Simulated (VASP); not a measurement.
# Ti2AlC in VASP: further runs, part 2 of 2

VASP 6.6.1. The steps go on from the part before.

**4. Relaxation of shape and atoms at fixed volume, PBEsol (12.40 Å³/atom)**

This run uses another cell than the first one, of 12.40 Å³/atom.

INCAR reads:

```
SYSTEM = Ti2AlC
PREC = Accurate ; ENCUT = 600
EDIFF = 1E-6 ; ISMEAR = 0
SIGMA = 0.1 ; LREAL = .FALSE.
LASPH = .TRUE. ; NELM = 100
ALGO = Fast ; ISIF = 4
LWAVE = .FALSE. ; LCHARG = .FALSE.
GGA = PS ; IBRION = 2
NSW = 50 ; EDIFFG = -0.01
```

KPOINTS reads:

```
Automatic mesh
0
G
  12 12 4
  0 0 0
```

POSCAR reads:

```
Ti2AlC
1.0
    2.9462916848      0.0000000000      0.0000000000
   -1.4731458424      2.5515634460      0.0000000000
    0.0000000000      0.0000000000     13.1929710139
Ti Al C
4 2 2
Direct
    0.3333333333      0.6666666667      0.0851751981
    0.6666666667      0.3333333333      0.5851751981
    0.6666666667      0.3333333333      0.9148248019
    0.3333333333      0.6666666667      0.4148248019
    0.3333333333      0.6666666667      0.7500000000
    0.6666666667      0.3333333333      0.2500000000
    0.0000000000      0.0000000000      0.0000000000
    0.0000000000      0.0000000000      0.5000000000
```

Potentials or basis: VASP PAW PBE potentials, release 64 (Ti_sv, Al, C).

Command:

```
> cat potpaw_PBE.64/Ti_sv/POTCAR potpaw_PBE.64/Al/POTCAR potpaw_PBE.64/C/POTCAR > POTCAR
> mpirun -np 1 vasp_std > vasp.out
```

OUTCAR:

```text
SYSTEM = Ti2AlC
   PREC = Accurate
   ENCUT = 600
   EDIFF = 1E-6
   ISMEAR = 0
   LREAL = .FALSE.
   LASPH = .TRUE.
   NELM = 100
   ISIF = 4
   GGA = PS
   IBRION = 2
   NSW = 50
   EDIFFG = -0.01

 ion  position               nearest neighbor table
   1  0.333  0.667  0.085-   7 2.04   7 2.04   7 2.04   6 2.76   6 2.76   6 2.76   3 2.82   3 2.82
                             3 2.82
   2  0.667  0.333  0.585-   8 2.04   8 2.04   8 2.04   5 2.76   5 2.76   5 2.76   4 2.82   4 2.82
                             4 2.82
   3  0.667  0.333  0.915-   7 2.04   7 2.04   7 2.04   5 2.76   5 2.76   5 2.76   1 2.82   1 2.82
                             1 2.82
   4  0.333  0.667  0.415-   8 2.04   8 2.04   8 2.04   6 2.76   6 2.76   6 2.76   2 2.82   2 2.82
                             2 2.82
   5  0.333  0.667  0.750-   2 2.76   3 2.76   2 2.76   3 2.76   2 2.76   3 2.76
   6  0.667  0.333  0.250-   1 2.76   4 2.76   1 2.76   4 2.76   1 2.76   4 2.76
   7  0.000  0.000  0.000-   1 2.04   3 2.04   3 2.04   1 2.04   3 2.04   1 2.04
   8  0.000  0.000  0.500-   2 2.04   4 2.04   2 2.04   4 2.04   2 2.04   4 2.04

  LATTYP: Found a hexagonal cell.
 ALAT       =     2.9462916848
 C/A-ratio  =     4.4778224376

  Lattice vectors:

 A1 = (   2.9462916848,   0.0000000000,   0.0000000000)
 A2 = (  -1.4731458424,   2.5515634460,   0.0000000000)
 A3 = (   0.0000000000,   0.0000000000,  13.1929710139)

Analysis of symmetry for initial positions (statically):
=====================================================================
 Subroutine PRICEL returns:
 Original cell was already a primitive cell.

 Routine SETGRP: Setting up the symmetry group for a
 hexagonal supercell.

 Subroutine GETGRP returns: Found 24 space group operations
 (whereof 12 operations were pure point group operations)
 out of a pool of 24 trial point group operations.

The static configuration has the point symmetry D_3d.
 The point group associated with its full space group is D_6h.

Analysis of symmetry for dynamics (positions and initial velocities):
=====================================================================
 Subroutine PRICEL returns:
 Original cell was already a primitive cell.

 Routine SETGRP: Setting up the symmetry group for a
 hexagonal supercell.

 Subroutine GETGRP returns: Found 24 space group operations
 (whereof 12 operations were pure point group operations)
 out of a pool of 24 trial point group operations.

The dynamic configuration has the point symmetry D_3d.
 The point group associated with its full space group is D_6h.

 Subroutine INISYM returns: Found 24 space group operations
 (whereof 12 operations are pure point group operations),
 and found     1 'primitive' translations

----------------------------------------------------------------------------------------

                                     Primitive cell

  volume of cell :      99.1801

  direct lattice vectors                    reciprocal lattice vectors
     2.946291685  0.000000000  0.000000000     0.339409708  0.195958286  0.000000000
    -1.473145842  2.551563446  0.000000000     0.000000000  0.391916572  0.000000000
     0.000000000  0.000000000 13.192971014     0.000000000  0.000000000  0.075797938

  length of vectors
     2.946291685  2.946291685 13.192971014     0.391916572  0.391916572  0.075797938

  position of ions in fractional coordinates (direct lattice)
     0.333333333  0.666666667  0.085175198
[... 75 lines left out ...]
   dimension x,y,z NGX =    24 NGY =   24 NGZ =  108
   dimension x,y,z NGXF=    48 NGYF=   48 NGZF=  216
   ions per type =               4   2   2
   NGX,Y,Z   is equivalent  to a cutoff of  13.54, 13.54, 13.61 a.u.
   NGXF,Y,Z  is equivalent  to a cutoff of  27.08, 27.08, 27.22 a.u.
 SYSTEM =  Ti2AlC
   PREC   = accura    normal or accurate (medium, high low for compatibility)
   ISTART =      0    job   : 0-new  1-cont  2-samecut
   ICHARG =      2    charge: 1-file 2-atom 10-const
   ISPIN  =      1    spin polarized calculation?
   LNONCOLLINEAR =      F non collinear calculations
   LSORBIT =      F    spin-orbit coupling
   LASPH  =      T    aspherical Exc in radial PAW
   ENCUT  =  600.0 eV  44.10 Ry    6.64 a.u.   5.88  5.88 26.35*2*pi/ulx,y,z
   NELM   =    100;   NELMIN=  2; NELMDL= -5     # of ELM steps
   EDIFF  = 0.1E-05   stopping-criterion for ELM
   LREAL  =      F    real-space projection
   EDIFFG = -.1E-01   stopping-criterion for IOM
   NSW    =     50    number of steps for IOM
   IBRION =      2    ionic relax: 0-MD 1-quasi-New 2-CG
   NFREE  =      1    steps in history (QN), initial steepest desc. (CG)
   ISIF   =      4    stress and relaxation
   ISYM   =      2    0-nonsym 1-usesym 2-fastsym
   POTIM  = 0.5000    time-step for ionic-motion
   TEBEG  =    0.0;   TEEND  =   0.0 temperature during run
   PSTRESS=    0.0 pullay stress
   NELECT =      62.0000    total number of electrons
   NUPDOWN=      -1.0000    fix difference up-down
   EMIN   =  10.00;   EMAX   =-10.00  energy-range for DOS
   EFERMI =   0.00;   METHOD = LEGACY
   ISMEAR =     0;   SIGMA  =   0.10  broadening in eV -4-tet -1-fermi 0-gaus
   EFERMI_NEDOS =   21; number of points for ismear=-14 and -15
   IALGO  =     68    algorithm
   IMIX   =      4    mixing-type and parameters
     AMIX     =   0.40;   BMIX     =  1.00
     AMIX_MAG =   1.60;   BMIX_MAG =  1.00
  volume/ion in A,a.u.               =      12.40        83.66
  Fermi-wavevector in a.u.,A,eV,Ry     =   1.399793  2.645225 26.659534  1.959420
  Thomas-Fermi vector in A             =   2.522817
   LORBIT       =      0    0 simple, 1 ext, 2 COOP (PROOUT), +10 PAW based schemes
   GGA     = PS    functional components
   LHFCALC =     F    Hartree Fock is set to
   AEXX    =    0.0000 exact exchange contribution
   IVDW    =     0    specifies the selected vdW correction
   LEPSILON=     F    determine dielectric tensor
   LRPA    =     F    only Hartree local field effects (RPA)
 conjugate gradient relaxation of ions
 non-spin polarized calculation
 RMM-DIIS sequential band-by-band and
 Gauss-broadening in eV      SIGMA  =   0.10
  energy-cutoff  :      600.00
  volume of cell :       99.18
 maximum number of plane-waves:      3348
 NGX is ok and might be reduce to    24
   NGX = 11   NGY = 11   NGZ = 53

--------------------------------------- Ionic step        1  -------------------------------------------

 number of electron      61.9999999 magnetization

 Free energy of the ion-electron system (eV)
  ---------------------------------------------------
  ext. energy  EPLUGINS =         0.00000000
  ---------------------------------------------------
  free energy    TOTEN  =       -66.39142965 eV

  energy without entropy =      -66.37789073  energy(sigma->0) =      -66.38466019

------------------------ aborting loop because EDIFF is reached ----------------------------------------

  FORCE on cell =-STRESS in cart. coord.  units (eV):
  Direction    XX          YY          ZZ          XY          YZ          ZX
  --------------------------------------------------------------------------------------
  -------------------------------------------------------------------------------------
  Total       10.7702415     10.7702415     11.0461439      0.0000000      0.0000000      0.0000000
  in kB      173.9847989    173.9847989    178.4417844      0.0000000      0.0000000      0.0000000
  external PRESSURE =     175.4704607 kB  Pullay stress =       0.0000000 kB
[... 239 lines left out ...]
--------------------------------------- Ionic step        7  -------------------------------------------

 number of electron      61.9999999 magnetization

 Free energy of the ion-electron system (eV)
  ---------------------------------------------------
  ext. energy  EPLUGINS =         0.00000000
  ---------------------------------------------------
  free energy    TOTEN  =       -66.40092225 eV

  energy without entropy =      -66.38517988  energy(sigma->0) =      -66.39305107

 E-fermi :   9.0533     XC(G=0): -12.0471

 val. band max:        9.0473319778   @ k =   0.2500   0.2500   0.0000
 cond. band min:       9.0642925373   @ k =   0.2500   0.0833   0.2500
 fundamental gap:      0.0169605595
 Fermi energy:         9.0533047329

 k-point     1 :       0.0000    0.0000    0.0000
  band No.  band energies     occupation
      1     -46.9029      2.00000
      2     -46.9028      2.00000
      3     -46.8073      2.00000
      4     -46.8071      2.00000
      5     -23.6384      2.00000
      6     -23.6331      2.00000
[... 949 lines left out ...]
     36      11.3222      0.00000
     37      12.0394      0.00000

 [... further k-points ...]

------------------------ aborting loop because EDIFF is reached ----------------------------------------

  FORCE on cell =-STRESS in cart. coord.  units (eV):
  Direction    XX          YY          ZZ          XY          YZ          ZX
  --------------------------------------------------------------------------------------
  -------------------------------------------------------------------------------------
  Total       10.3312195     10.3312195     10.3403379      0.0000000      0.0000000      0.0000000
  in kB      166.8927423    166.8927423    167.0400429      0.0000000      0.0000000      0.0000000
  external PRESSURE =     166.9418425 kB  Pullay stress =       0.0000000 kB
[... 23 lines left out ...]
  FREE ENERGIE OF THE ION-ELECTRON SYSTEM (eV)
  ---------------------------------------------------
  free  energy   TOTEN  =       -66.4009222522 eV

  energy  without entropy=      -66.3851798834  energy(sigma->0) =      -66.39305107

 reached required accuracy - stopping structural energy minimisation
```

It took 42 min on 1 thread of Oxide Virtual Turin-like, shared host; peak memory 0.37 GiB.

What came out:

```
Free energy                  : -66.4009 eV
Energy gained by relaxing    : 1.2 meV/atom
Ionic steps                  : 7
Pressure after relaxing      : 16.7 GPa
Largest force after relaxing : 0.010 eV/Å
Band gap on the k mesh       : zero (bands 31 and 32 overlap by 1.91 eV)
```

Forces on the atoms (eV/Å):
```
Ti   0.000  0.000  0.010
Ti   0.000  0.000  0.010
Ti   0.000  0.000 -0.010
Ti   0.000  0.000 -0.010
Al   0.000  0.000  0.000
Al   0.000  0.000  0.000
C    0.000  0.000  0.000
C    0.000  0.000  0.000
```

The path:
```tsv
step	energy change (eV)	largest force (eV/Å)	pressure (GPa)	volume (Å³)
1	0.0000	0.3670	17.55	99.18
2	-0.0078	0.1353	16.30	99.18
3	-0.0093	0.0064	16.71	99.18
4	-0.0093	0.0036	16.69	99.18
5	-0.0095	0.0118	16.67	99.18
6	-0.0095	0.0108	16.66	99.18
7	-0.0095	0.0099	16.69	99.18
```

Final structure:
```yaml
crystal:
  lattice:
    - [2.94700, 0.00000, 0.00000]
    - [-1.47350, 2.55218, 0.00000]
    - [0.00000, 0.00000, 13.18661]
  atoms:
    - { symbol: Ti, position: [0.33333, 0.66667, 0.08615] }
    - { symbol: Ti, position: [0.66667, 0.33333, 0.58615] }
    - { symbol: Ti, position: [0.66667, 0.33333, 0.91385] }
    - { symbol: Ti, position: [0.33333, 0.66667, 0.41385] }
    - { symbol: Al, position: [0.33333, 0.66667, 0.75000] }
    - { symbol: Al, position: [0.66667, 0.33333, 0.25000] }
    - { symbol: C, position: [0.00000, 0.00000, 0.00000] }
    - { symbol: C, position: [0.00000, 0.00000, 0.50000] }
```

Caveat: the PAW data sets were made with another functional, which shifts forces and pressure a little.

**5. Relaxation of shape and atoms at fixed volume, PBEsol (12.81 Å³/atom)**

This run uses another cell than the first one, of 12.81 Å³/atom.

INCAR reads:

```
ALGO = Fast
EDIFF = 1E-6
EDIFFG = -0.01
ENCUT = 600
GGA = PS
IBRION = 2
ISIF = 4
ISMEAR = 0
LASPH = T
LCHARG = F
LREAL = F
LWAVE = F
NELM = 100
NSW = 50
PREC = Accurate
SIGMA = 0.1
```

KPOINTS reads:

```
k-points
0
Gamma
  12 12 4
```

POSCAR reads:

```
Ti2AlC
1.0
    2.9772679326      0.0000000000      0.0000000000
   -1.4886339663      2.5783896635      0.0000000000
    0.0000000000      0.0000000000     13.3458030083
Ti Al C
4 2 2
Direct
    0.3333333333      0.6666666667      0.0842210663
    0.6666666667      0.3333333333      0.5842210663
    0.6666666667      0.3333333333      0.9157789337
    0.3333333333      0.6666666667      0.4157789337
    0.3333333333      0.6666666667      0.7500000000
    0.6666666667      0.3333333333      0.2500000000
    0.0000000000      0.0000000000      0.0000000000
    0.0000000000      0.0000000000      0.5000000000
```

Command:

```
> cat potpaw_PBE.64/Ti_sv/POTCAR potpaw_PBE.64/Al/POTCAR potpaw_PBE.64/C/POTCAR > POTCAR
> mpirun -np 1 vasp_std > vasp.out
```

Wall time 42 min (1 thread of Oxide Virtual Turin-like, shared host); peak memory 0.37 GiB.

Results (log left out):

| Quantity | Value |
| --- | --- |
| Free energy | -66.6761 eV |
| Energy gained by relaxing | 1.2 meV/atom |
| Ionic steps | 4 |
| Pressure after relaxing | 10.3 GPa |
| Largest force after relaxing | 0.004 eV/Å |
| Band gap on the k mesh | zero (bands 31 and 32 overlap by 1.86 eV) |

Forces in eV/Å, atoms in the order of the input:
```
Ti   0.000  0.000 -0.004
Ti   0.000  0.000 -0.004
Ti   0.000  0.000  0.004
Ti   0.000  0.000  0.004
Al   0.000  0.000  0.000
Al   0.000  0.000  0.000
C    0.000  0.000  0.000
C    0.000  0.000  0.000
```

The path:
```
step  energy change (eV)  largest force (eV/Å)  pressure (GPa)  volume (Å³)
   1              0.0000                0.3551           11.13       102.45
   2             -0.0081                0.1105            9.94       102.45
   3             -0.0091                0.0061           10.28       102.45
   4             -0.0093                0.0041           10.26       102.45
```

Final structure:
```
CELL_PARAMETERS angstrom
2.97813 0.00000 0.00000
-1.48906 2.57913 0.00000
0.00000 0.00000 13.33809
ATOMIC_POSITIONS crystal
Ti 0.33333 0.66667 0.08522
Ti 0.66667 0.33333 0.58522
Ti 0.66667 0.33333 0.91478
Ti 0.33333 0.66667 0.41478
Al 0.33333 0.66667 0.75000
Al 0.66667 0.33333 0.25000
C 0.00000 0.00000 0.00000
C 0.00000 0.00000 0.50000
```

Levels at points of the mesh, in eV from the Fermi level:
```tsv
k point	band 28	band 29	band 30	band 31	band 32	band 33	band 34	band 35	band 36	band 37
(0.00, 0.00, 0.00)	-1.26	0.33	0.71	1.06	1.06	1.08	1.08	2.04	2.05	2.10
(0.50, 0.00, 0.00)	-2.18	-1.38	-1.34	-0.68	-0.66	1.85	2.40	2.44	2.71	3.13
(0.00, 0.00, 0.50)	-1.72	0.55	0.55	1.07	1.07	1.07	1.07	2.07	2.07	2.07
(0.50, 0.00, 0.50)	-2.35	-1.35	-1.35	-0.67	-0.67	2.14	2.14	2.56	2.57	3.30
```

Caveat: the PAW data sets were made with another functional, which shifts forces and pressure a little.

**6. Overview**

```tsv
task	cell	cutoff (eV)	gap on the mesh (eV)	pressure (GPa)	largest force (eV/Å)
single point	a = 3.129, b = 3.051, c = 13.560 Å, angles 90.0, 90.0, 120.9°, 8 atoms, atomic positions A	520	none	-2.6	0.02
single point	a = 2.947, b = 3.033, c = 13.739 Å, angles 90.0, 90.0, 119.1°, 8 atoms, atomic positions B	520	none	2.7	0.05
relaxation of shape and atoms at fixed volume	relaxed from a = 2.946, b = 2.946, c = 13.193 Å, angles 90.0, 90.0, 120.0°, 8 atoms, atomic positions C	600	none	16.7	0.01
relaxation of shape and atoms at fixed volume	relaxed from a = 2.977, b = 2.977, c = 13.346 Å, angles 90.0, 90.0, 120.0°, 8 atoms, atomic positions D	600	none	10.3	-
```

Alike in all rows: level PBEsol; potentials or basis VASP PAW PBE potentials, release 64 (Ti_sv, Al, C); no spin polarisation; k mesh 12 × 12 × 4; smearing gaussian 0.1 eV.

Caveats: the PAW data sets were made with another functional, which shifts forces and pressure a little; the stress differs along the axes, from -8 to 0 GPa (at least some runs); the stress differs along the axes, from -1 to 10 GPa (at least some runs).

Absolute energies hang on the potentials; compare differences alone.

The gap in the log of VASP goes by the Fermi energy; the results here count the filled bands.